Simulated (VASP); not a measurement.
# W17S35Br (a cell with a defect) in VASP: further runs, part 2 of 2

VASP 6.6.1. The steps go on from the part before.

**3. Single point, PBE**

INCAR reads:

```
SYSTEM = W17S35Br
  PREC = Accurate
  ENCUT = 400
  EDIFF = 1E-6
  ISMEAR = 0
  SIGMA = 0.01
  LREAL = Auto
  LASPH = .True.
  NELM = 120
  ALGO = Normal
  ISIF = 2
  LWAVE = .False.
  LCHARG = .False.
  GGA = PE
  NELECT = 456.0
  NBANDS = 260
  GGA_COMPAT = .False.
```

KPOINTS reads:

```
Automatic mesh
0
Gamma
  1 1 1
  0.25 0.25 0.25
```

POSCAR reads:

```
W17S35Br
1.0
    9.3812494643     -0.0000000850      0.0000000000
   -4.6906246585      8.1244003979      0.0000000000
    0.0000000000      0.0000000000     12.1647637133
W S Br
17 35 1
Direct
    0.1111111083      0.2222222200      0.2500000000
    0.2222222183      0.1111111100      0.7500000000
    0.1111111133      0.5555555600      0.2500000000
    0.2222222183      0.4444444400      0.7500000000
    0.1111111133      0.8888888900      0.2500000000
    0.2222222233      0.7777777800      0.7500000000
    0.4444444433      0.2222222200      0.2500000000
    0.5555555583      0.1111111100      0.7500000000
    0.4444444433      0.5555555600      0.2500000000
    0.4444444433      0.8888888900      0.2500000000
    0.5555555583      0.7777777800      0.7500000000
    0.7777777783      0.2222222200      0.2500000000
    0.8888888883      0.1111111100      0.7500000000
    0.7777777833      0.5555555600      0.2500000000
    0.8888888883      0.4444444400      0.7500000000
    0.7777777783      0.8888888900      0.2500000000
    0.8888888883      0.7777777800      0.7500000000
    0.1111111083      0.2222222200      0.6215924400
    0.2222222183      0.1111111100      0.1215924400
    0.1111111083      0.2222222200      0.8784075600
    0.2222222183      0.1111111100      0.3784075600
    0.1111111133      0.5555555600      0.6215924400
    0.2222222183      0.4444444400      0.1215924400
    0.1111111133      0.5555555600      0.8784075600
    0.2222222183      0.4444444400      0.3784075600
    0.1111111133      0.8888888900      0.6215924400
    0.2222222233      0.7777777800      0.1215924400
    0.1111111133      0.8888888900      0.8784075600
    0.2222222233      0.7777777800      0.3784075600
    0.5555555583      0.1111111100      0.1215924400
    0.4444444433      0.2222222200      0.8784075600
    0.5555555583      0.1111111100      0.3784075600
    0.4444444433      0.5555555600      0.6215924400
    0.5555555533      0.4444444400      0.1215924400
    0.4444444433      0.5555555600      0.8784075600
    0.5555555533      0.4444444400      0.3784075600
    0.4444444433      0.8888888900      0.6215924400
    0.5555555583      0.7777777800      0.1215924400
    0.4444444433      0.8888888900      0.8784075600
    0.5555555583      0.7777777800      0.3784075600
    0.7777777783      0.2222222200      0.6215924400
    0.8888888883      0.1111111100      0.1215924400
    0.7777777783      0.2222222200      0.8784075600
    0.8888888883      0.1111111100      0.3784075600
    0.7777777833      0.5555555600      0.6215924400
    0.8888888883      0.4444444400      0.1215924400
    0.7777777833      0.5555555600      0.8784075600
    0.8888888883      0.4444444400      0.3784075600
    0.7777777783      0.8888888900      0.6215924400
    0.8888888883      0.7777777800      0.1215924400
    0.7777777783      0.8888888900      0.8784075600
    0.8888888883      0.7777777800      0.3784075600
    0.4444444433      0.2222222200      0.6215924400
```

Potentials or basis: VASP PAW PBE potentials, release 64 (W_sv, S, Br).

On the command line:

```sh
cat potpaw_PBE.64/W_sv/POTCAR potpaw_PBE.64/S/POTCAR potpaw_PBE.64/Br/POTCAR > POTCAR
mpirun -np 1 vasp_std > vasp.out
```

OUTCAR:

```text
SYSTEM = W17S35Br
   PREC = Accurate
   ENCUT = 400
   EDIFF = 1E-6
   ISMEAR = 0
   LREAL = Auto
   LASPH = .True.
   NELM = 120
   ISIF = 2
   GGA = PE
   NELECT = 456.0

 ion  position               nearest neighbor table
   1  0.111  0.222  0.250-  19 2.39  21 2.39  42 2.39  44 2.39  23 2.39  25 2.39  12 3.13  16 3.13
                             5 3.13   7 3.13   3 3.13   9 3.13
   2  0.222  0.111  0.750-  18 2.39  20 2.39  26 2.39  28 2.39  31 2.39  53 2.39  13 3.13   4 3.13
                            17 3.13   6 3.13   8 3.13
   3  0.111  0.556  0.250-  27 2.39  29 2.39  23 2.39  25 2.39  46 2.39  48 2.39  14 3.13   9 3.13
                             5 3.13  10 3.13   1 3.13  12 3.13
   4  0.222  0.444  0.750-  18 2.39  20 2.39  22 2.39  24 2.39  33 2.39  35 2.39  15 3.13   2 3.13
                            13 3.13   6 3.13  11 3.13
   5  0.111  0.889  0.250-  27 2.39  29 2.39  19 2.39  21 2.39  50 2.39  52 2.39  10 3.13   3 3.13
                            14 3.13   7 3.13   1 3.13  16 3.13
   6  0.222  0.778  0.750-  26 2.39  28 2.39  37 2.39  39 2.39  22 2.39  24 2.39   2 3.13   8 3.13
                            11 3.13  17 3.13   4 3.13  15 3.13
   7  0.444  0.222  0.250-  34 2.39  36 2.39  30 2.39  32 2.39  19 2.39  21 2.39  10 3.13   5 3.13
                             1 3.13  12 3.13   9 3.13  14 3.13
[... 337 lines left out ...]
      5     -67.1478      2.00000
      6     -67.1471      2.00000
[... 718 lines left out ...]
    239       9.4950      0.00000
    240       9.5551      0.00000
 [bands above 240 left out]

------------------------ aborting loop because EDIFF is reached ----------------------------------------

  FORCE on cell =-STRESS in cart. coord.  units (eV):
  Direction    XX          YY          ZZ          XY          YZ          ZX
  --------------------------------------------------------------------------------------
  -------------------------------------------------------------------------------------
  Total       64.3988097     60.4441536     61.7824607     -0.0000000     -1.7515591     -0.0000000
  in kB      111.2840042    104.4501827    106.7628368     -0.0000001     -3.0267719     -0.0000000
  external PRESSURE =     107.4990079 kB  Pullay stress =       0.0000000 kB

 VOLUME and BASIS-vectors are now :
 -----------------------------------------------------------------------------
  energy-cutoff  :      400.00
  volume of cell :      927.16
      direct lattice vectors                 reciprocal lattice vectors
     9.381249464 -0.000000085  0.000000000     0.106595610  0.061543003  0.000000000
    -4.690624658  8.124400398  0.000000000     0.000000001  0.123086007  0.000000000
     0.000000000  0.000000000 12.164763713     0.000000000  0.000000000  0.082204638

 POSITION                                       TOTAL-FORCE (eV/Angst)
 -----------------------------------------------------------------------------------
      0.00000      1.80542      3.04119        -0.008817      0.018844      0.010826
      1.56354      0.90271      9.12357        -0.762808     -0.844761      1.791407
     -1.56354      4.51356      3.04119        -0.000000     -0.043668      0.010845
      0.00000      3.61084      9.12357         0.718335      1.110997     -0.028369
     -3.12708      7.22169      3.04119        -0.023303     -0.000977      0.008233
     -1.56354      6.31898      9.12357        -0.000000     -0.066738      0.028966
[... 45 lines left out ...]
      4.69062      6.31898      4.60324         0.002283     -0.020027      0.639306
      3.12708      1.80542      7.56153         0.000000      1.419194     -2.831847
 -----------------------------------------------------------------------------------
    total drift:                                0.000012      0.002893     -0.001788

  FREE ENERGIE OF THE ION-ELECTRON SYSTEM (eV)
  ---------------------------------------------------
  free  energy   TOTEN  =      -394.1861826654 eV

  energy  without entropy=     -394.1861295132  energy(sigma->0) =     -394.18615609
```

OSZICAR:

```text
N       E                     dE             d eps       ncg     rms          rms(c)
DAV:   1     0.477514521692E+04    0.47751E+04   -0.21278E+05  1760   0.146E+03
DAV:   2     0.165058436884E+02   -0.47586E+04   -0.46393E+04  1800   0.441E+02
DAV:   3    -0.400735652729E+03   -0.41724E+03   -0.40823E+03  1880   0.124E+02
[... 10 lines left out ...]
DAV:  14    -0.394185950824E+03   -0.21882E-04   -0.25290E-03  1912   0.117E-01    0.168E-01
DAV:  15    -0.394186104959E+03   -0.15413E-03   -0.86795E-04  1864   0.591E-02    0.972E-02
DAV:  16    -0.394186172927E+03   -0.67968E-04   -0.26627E-04  1816   0.322E-02    0.439E-02
DAV:  17    -0.394186182614E+03   -0.96875E-05   -0.71935E-05  1856   0.184E-02    0.184E-02
DAV:  18    -0.394186183102E+03   -0.48747E-06   -0.14526E-05  1640   0.708E-03    0.105E-02
DAV:  19    -0.394186182665E+03    0.43629E-06   -0.22427E-06  1184   0.318E-03
   1 F= -.39418618E+03 E0= -.39418616E+03  d E =-.531522E-04
```

Wall time 33 min (1 thread of Intel Xeon 8259CL, shared host); peak memory 0.87 GiB.

What came out:

* Free energy: -394.1862 eV
* Largest force: 3.168 eV/Å

Forces on the atoms (eV/Å):
```
W   -0.009  0.019  0.011
W   -0.763 -0.845  1.791
W    0.000 -0.044  0.011
W    0.718  1.111 -0.028
W   -0.023 -0.001  0.008
W    0.000 -0.067  0.029
W    0.000  0.004 -0.030
W    0.763 -0.845  1.791
W   -0.023  0.006  0.008
W    0.023 -0.001  0.008
W   -0.320 -0.852  0.097
W    0.009  0.019  0.011
W    0.000 -0.035 -0.064
W    0.023  0.006  0.008
W   -0.718  1.111 -0.028
W    0.000  0.000  0.006
W    0.320 -0.852  0.097
S   -0.006  0.006 -0.557
S    0.018  0.006 -0.627
S    0.181 -0.039  0.523
S   -0.026 -0.011  0.570
S    0.000 -0.026 -0.520
S    0.018  0.020 -0.648
S    0.000 -0.037  0.559
S    0.014  0.015  0.636
S   -0.039 -0.081 -0.569
S    0.000 -0.005 -0.633
S    0.020  0.078  0.423
S    0.000 -0.009  0.625
S   -0.018  0.006 -0.627
S    0.000 -0.061 -0.412
S    0.026 -0.011  0.570
S   -0.277  0.046  0.247
S    0.000  0.004 -0.624
S   -0.186  0.081 -0.249
S    0.000  0.034  0.587
S    0.039 -0.081 -0.569
S   -0.005 -0.028 -0.646
S   -0.020  0.078  0.423
S   -0.002 -0.020  0.639
S    0.006  0.006 -0.557
S    0.000 -0.003 -0.604
S   -0.181 -0.039  0.523
S    0.000 -0.003  0.604
S    0.277  0.046  0.247
S   -0.018  0.020 -0.648
S    0.186  0.081 -0.249
S   -0.014  0.015  0.636
S    0.000 -0.110 -0.546
S    0.005 -0.028 -0.646
S    0.000 -0.086  0.583
S    0.002 -0.020  0.639
Br   0.000  1.419 -2.832
```

Caveat: the k points lie up to 0.77 Å⁻¹ apart; the cell carries a net charge on a neutralising background, which shifts energy and pressure; the cell is charged against a uniform background, so pressure and absolute levels hang on convention.
